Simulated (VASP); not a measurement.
# NiBi (P6_3/mmc) in VASP: single point with PBEsol

Aim: the single point of NiBi with PBEsol.

All numbers are computed with VASP 6.6.1; they aren't measurements. Logs are shortened: lines on timing, memory, paths and dates and some standing lists are left out, and cuts for length are marked.

### 1 The cell of the first run

Symmetry: P6_3/mmc, No. 194, hexagonal system. The conventional cell has a = 4.118 Å, b = 4.118 Å, c = 5.244 Å, α = 90.00°, β = 90.00°, γ = 120.00°. Within 3.5 Å of Ni (site symmetry -3m) lie 2 Ni at 2.62 Å and 6 Bi at 2.71 Å. Bi (site symmetry -6m2) has 6 Ni at 2.71 Å and 6 Bi at 3.54 Å within 3.6 Å.

### 2 Single point, PBEsol, collinear spin, ferromagnetic start

INCAR

```
PREC = Accurate ; ENCUT = 520
EDIFF = 1E-6 ; ISMEAR = -1
SIGMA = 0.05 ; LREAL = False
LASPH = True ; NELM = 150
ALGO = Normal ; ISIF = 2
LWAVE = False ; LCHARG = False
ISPIN = 2 ; MAGMOM = 1.5 1.5 0 0
LORBIT = 11 ; LMAXMIX = 4
GGA = PS ; NBANDS = 37
```

KPOINTS

```
Automatic mesh
0
Gamma
  10 10 7
```

POSCAR

```
NiBi
1.0
    4.1179380196      0.0000000000      0.0000000000
   -2.0589690098      3.5662389362      0.0000000000
    0.0000000000      0.0000000000      5.2438096600
Ni Bi
2 2
Direct
    0.0000000000      0.0000000000      0.5000000000
    0.0000000000      0.0000000000      0.0000000000
    0.3333333333      0.6666666667      0.2500000000
    0.6666666667      0.3333333333      0.7500000000
```

Potentials or basis: VASP PAW PBE potentials, release 64 (Ni, Bi_d).

Launch:

```sh
$ cat potpaw_PBE.64/Ni/POTCAR potpaw_PBE.64/Bi_d/POTCAR > POTCAR
$ mpirun -np 1 vasp_std > vasp.out
```

OUTCAR:

```text
PREC = Accurate
   ENCUT = 520
   EDIFF = 1E-6
   ISMEAR = -1
   LREAL = False
   LASPH = True
   NELM = 150
   ISIF = 2
   ISPIN = 2
   LORBIT = 11
   GGA = PS

 ion  position               nearest neighbor table
   1  0.000  0.000  0.500-   2 2.62   2 2.62   4 2.71   3 2.71   4 2.71   3 2.71   4 2.71   3 2.71

   2  0.000  0.000  0.000-   1 2.62   1 2.62   4 2.71   3 2.71   4 2.71   3 2.71   4 2.71   3 2.71

   3  0.333  0.667  0.250-   1 2.71   2 2.71   1 2.71   2 2.71   1 2.71   2 2.71   4 3.54   4 3.54
                             4 3.54   4 3.54   4 3.54   4 3.54
   4  0.667  0.333  0.750-   1 2.71   2 2.71   1 2.71   2 2.71   1 2.71   2 2.71   3 3.54   3 3.54
                             3 3.54   3 3.54   3 3.54   3 3.54

  LATTYP: Found a hexagonal cell.
 ALAT       =     4.1179380196
 C/A-ratio  =     1.2734066504

  Lattice vectors:

 A1 = (   4.1179380196,   0.0000000000,   0.0000000000)
 A2 = (  -2.0589690098,   3.5662389362,   0.0000000000)
 A3 = (   0.0000000000,   0.0000000000,   5.2438096600)

Analysis of symmetry for initial positions (statically):
=====================================================================
 Subroutine PRICEL returns:
 Original cell was already a primitive cell.

 Routine SETGRP: Setting up the symmetry group for a
 hexagonal supercell.

 Subroutine GETGRP returns: Found 24 space group operations
 (whereof 12 operations were pure point group operations)
 out of a pool of 24 trial point group operations.

The static configuration has the point symmetry D_3d.
 The point group associated with its full space group is D_6h.

Analysis of symmetry for dynamics (positions and initial velocities):
=====================================================================
 Subroutine PRICEL returns:
 Original cell was already a primitive cell.

 Routine SETGRP: Setting up the symmetry group for a
 hexagonal supercell.

 Subroutine GETGRP returns: Found 24 space group operations
 (whereof 12 operations were pure point group operations)
 out of a pool of 24 trial point group operations.

The dynamic configuration has the point symmetry D_3d.
 The point group associated with its full space group is D_6h.

Analysis of structural, dynamic, and magnetic symmetry:
=====================================================================
 Subroutine PRICEL returns:
 Original cell was already a primitive cell.

 Routine SETGRP: Setting up the symmetry group for a
 hexagonal supercell.

 Subroutine GETGRP returns: Found 24 space group operations
 (whereof 12 operations were pure point group operations)
 out of a pool of 24 trial point group operations.

The overall configuration has the point symmetry D_3d.
 The point group associated with its full space group is D_6h.

 Subroutine INISYM returns: Found 24 space group operations
 (whereof 12 operations are pure point group operations),
 and found     1 'primitive' translations

----------------------------------------------------------------------------------------

                                     Primitive cell

  volume of cell :      77.0082

  direct lattice vectors                    reciprocal lattice vectors
     4.117938020  0.000000000  0.000000000     0.242839983  0.140203730  0.000000000
    -2.058969010  3.566238936  0.000000000     0.000000000  0.280407459  0.000000000
     0.000000000  0.000000000  5.243809660     0.000000000  0.000000000  0.190701048

  length of vectors
     4.117938020  4.117938020  5.243809660     0.280407459  0.280407459  0.190701048

  position of ions in fractional coordinates (direct lattice)
     0.000000000  0.000000000  0.500000000
     0.000000000  0.000000000  0.000000000
     0.333333333  0.666666667  0.250000000
     0.666666667  0.333333333  0.750000000

  ion indices of the primitive-cell ions
   primitive index   ion index
                 1           1
                 2           2
                 3           3
                 4           4

----------------------------------------------------------------------------------------

 KPOINTS: Automatic mesh

Automatic generation of k-mesh.
 Grid dimensions read from file:
 generate k-points for:   10   10    7
[... 22 lines left out ...]
  0.100000  0.000000  0.000000      6.000000
  0.200000  0.000000  0.000000      6.000000
  0.300000  0.000000  0.000000      6.000000
  0.400000 -0.000000  0.000000      6.000000
  0.500000  0.000000  0.000000      3.000000
[... 16 lines left out ...]
  0.300000  0.100000  0.142857     24.000000
  0.400000  0.100000  0.142857     24.000000
 [... further k-points ...]
   k-points           NKPTS =     56   k-points in BZ     NKDIM =     56   number of bands    NBANDS=     37
   number of dos      NEDOS =    301   number of ions     NIONS =      4
   total plane-waves  NPLWV =  40960
   dimension x,y,z NGX =    32 NGY =   32 NGZ =   40
   dimension x,y,z NGXF=    64 NGYF=   64 NGZF=   80
   ions per type =               2   2
   NGX,Y,Z   is equivalent  to a cutoff of  12.92, 12.92, 12.68 a.u.
   NGXF,Y,Z  is equivalent  to a cutoff of  25.84, 25.84, 25.36 a.u.
 SYSTEM =  unknown system
   PREC   = accura    normal or accurate (medium, high low for compatibility)
   ISTART =      0    job   : 0-new  1-cont  2-samecut
   ICHARG =      2    charge: 1-file 2-atom 10-const
   ISPIN  =      2    spin polarized calculation?
   LNONCOLLINEAR =      F non collinear calculations
   LSORBIT =      F    spin-orbit coupling
   LASPH  =      T    aspherical Exc in radial PAW
   ENCUT  =  520.0 eV  38.22 Ry    6.18 a.u.   7.66  7.66  9.75*2*pi/ulx,y,z
   NELM   =    150;   NELMIN=  2; NELMDL= -5     # of ELM steps
   EDIFF  = 0.1E-05   stopping-criterion for ELM
   LREAL  =      F    real-space projection
   EDIFFG = 0.1E-04   stopping-criterion for IOM
   NSW    =      0    number of steps for IOM
   IBRION =     -1    ionic relax: 0-MD 1-quasi-New 2-CG
   NFREE  =      0    steps in history (QN), initial steepest desc. (CG)
   ISIF   =      2    stress and relaxation
   ISYM   =      2    0-nonsym 1-usesym 2-fastsym
   POTIM  = 0.5000    time-step for ionic-motion
   TEBEG  =    0.0;   TEEND  =   0.0 temperature during run
   PSTRESS=    0.0 pullay stress
   NELECT =      50.0000    total number of electrons
   NUPDOWN=      -1.0000    fix difference up-down
   EMIN   =  10.00;   EMAX   =-10.00  energy-range for DOS
   EFERMI =   0.00;   METHOD = LEGACY
   ISMEAR =    -1;   SIGMA  =   0.05  broadening in eV -4-tet -1-fermi 0-gaus
   EFERMI_NEDOS =   21; number of points for ismear=-14 and -15
   IALGO  =     38    algorithm
   IMIX   =      4    mixing-type and parameters
     AMIX     =   0.40;   BMIX     =  1.00
     AMIX_MAG =   1.60;   BMIX_MAG =  1.00
  volume/ion in A,a.u.               =      19.25       129.92
  Fermi-wavevector in a.u.,A,eV,Ry     =   1.417596  2.678868 27.341970  2.009578
  Thomas-Fermi vector in A             =   2.538810
   LORBIT       =     11    0 simple, 1 ext, 2 COOP (PROOUT), +10 PAW based schemes
   GGA     = PS    functional components
   LHFCALC =     F    Hartree Fock is set to
   AEXX    =    0.0000 exact exchange contribution
   IVDW    =     0    specifies the selected vdW correction
   LEPSILON=     F    determine dielectric tensor
   LRPA    =     F    only Hartree local field effects (RPA)
 spin polarized calculation
  energy-cutoff  :      520.00
  volume of cell :       77.01
 maximum number of plane-waves:      2119
 NGX is ok and might be reduce to    32
   NGX = 15   NGY = 15   NGZ = 19

 number of electron      49.9999988 magnetization      -0.0015303

 number of electron      49.9999988 magnetization       0.0011354

 Free energy of the ion-electron system (eV)
  ---------------------------------------------------
  ext. energy  EPLUGINS =         0.00000000
  ---------------------------------------------------
  free energy    TOTEN  =       -21.11737798 eV

  energy without entropy =      -21.09271276  energy(sigma->0) =      -21.10504537

 E-fermi :   9.0524     XC(G=0): -11.6467

 val. band max:        9.0471953112   @ k =   0.0000   0.0000   0.1429
 cond. band min:       9.0805025290   @ k =   0.2000   0.1000   0.2857
 fundamental gap:      0.0333072178
 Fermi energy:         9.0523691145

 spin component 1

 k-point     1 :       0.0000    0.0000    0.0000
  band No.  band energies     occupation
      1     -13.6892      1.00000
      2     -13.6892      1.00000
      3     -13.6513      1.00000
      4     -13.6049      1.00000
      5     -13.6049      1.00000
      6     -13.6015      1.00000
[... 949 lines left out ...]
     36      21.3249      0.00000
     37      21.8816      0.00000

 [... further k-points ...]

 spin component 2

 k-point     1 :       0.0000    0.0000    0.0000
  band No.  band energies     occupation
      1     -13.6891      1.00000
      2     -13.6891      1.00000
      3     -13.6512      1.00000
      4     -13.6049      1.00000
      5     -13.6049      1.00000
      6     -13.6015      1.00000
[... 949 lines left out ...]
     36      21.3250      0.00000
     37      21.8818      0.00000

 [... further k-points ...]

------------------------ aborting loop because EDIFF is reached ----------------------------------------

  FORCE on cell =-STRESS in cart. coord.  units (eV):
  Direction    XX          YY          ZZ          XY          YZ          ZX
  --------------------------------------------------------------------------------------
  -------------------------------------------------------------------------------------
  Total       -0.8669121     -0.8669121     -1.2489640      0.0000000     -0.0000000      0.0000000
  in kB      -18.0363435    -18.0363435    -25.9850378      0.0000000     -0.0000000      0.0000000
  external PRESSURE =     -20.6859083 kB  Pullay stress =       0.0000000 kB

 VOLUME and BASIS-vectors are now :
 -----------------------------------------------------------------------------
  energy-cutoff  :      520.00
  volume of cell :       77.01
      direct lattice vectors                 reciprocal lattice vectors
     4.117938020  0.000000000  0.000000000     0.242839983  0.140203730  0.000000000
    -2.058969010  3.566238936  0.000000000     0.000000000  0.280407459  0.000000000
     0.000000000  0.000000000  5.243809660     0.000000000  0.000000000  0.190701048

 POSITION                                       TOTAL-FORCE (eV/Angst)
 -----------------------------------------------------------------------------------
      0.00000      0.00000      2.62190         0.000000      0.000000     -0.000000
      0.00000      0.00000      0.00000         0.000000      0.000000     -0.000000
     -0.00000      2.37749      1.31095         0.000000     -0.000000     -0.000000
      2.05897      1.18875      3.93286        -0.000000      0.000000      0.000000
 -----------------------------------------------------------------------------------
    total drift:                                0.000000     -0.000000      0.000000

  FREE ENERGIE OF THE ION-ELECTRON SYSTEM (eV)
  ---------------------------------------------------
  free  energy   TOTEN  =       -21.1173779774 eV

  energy  without entropy=      -21.0927127574  energy(sigma->0) =      -21.10504537

 total charge

# of ion       s       p       d       tot
------------------------------------------
    1        0.435   0.389   8.460   9.284
    2        0.435   0.389   8.460   9.284
    3        1.472   1.430   9.961  12.863
    4        1.472   1.430   9.961  12.863
--------------------------------------------------
tot          3.815   3.639  36.842  44.296

 magnetization (x)

# of ion       s       p       d       tot
------------------------------------------
    1       -0.000   0.000   0.000   0.000
    2       -0.000   0.000   0.000   0.000
    3        0.000   0.000  -0.000   0.000
    4        0.000   0.000  -0.000   0.000
--------------------------------------------------
tot          0.000   0.000   0.000   0.000
```

Run time: 4 min. Hardware: 1 thread of Intel Xeon Platinum 8488C (Sapphire Rapids), shared host; peak memory 0.38 GiB.

What came out:

- Free energy: -21.1174 eV
- Pressure: -2.1 GPa
- Band gap on the k mesh: zero (filled and empty bands overlap)
- Net moment: 0.00 μB per cell
- Valence electrons inside the program's atomic spheres: Ni 9.28; Bi 12.86

Stress tensor (GPa, compression positive):
```
-1.80  0.00  0.00
 0.00 -1.80  0.00
 0.00  0.00 -2.60
```

Caveat: the moments typed at the start vanished in this run; the PAW data sets were made with another functional, which shifts forces and pressure a little; spin-orbit coupling is left out, which moves the levels of the heavy elements.

The gap in the log of VASP goes by the Fermi energy; the results here count the filled bands.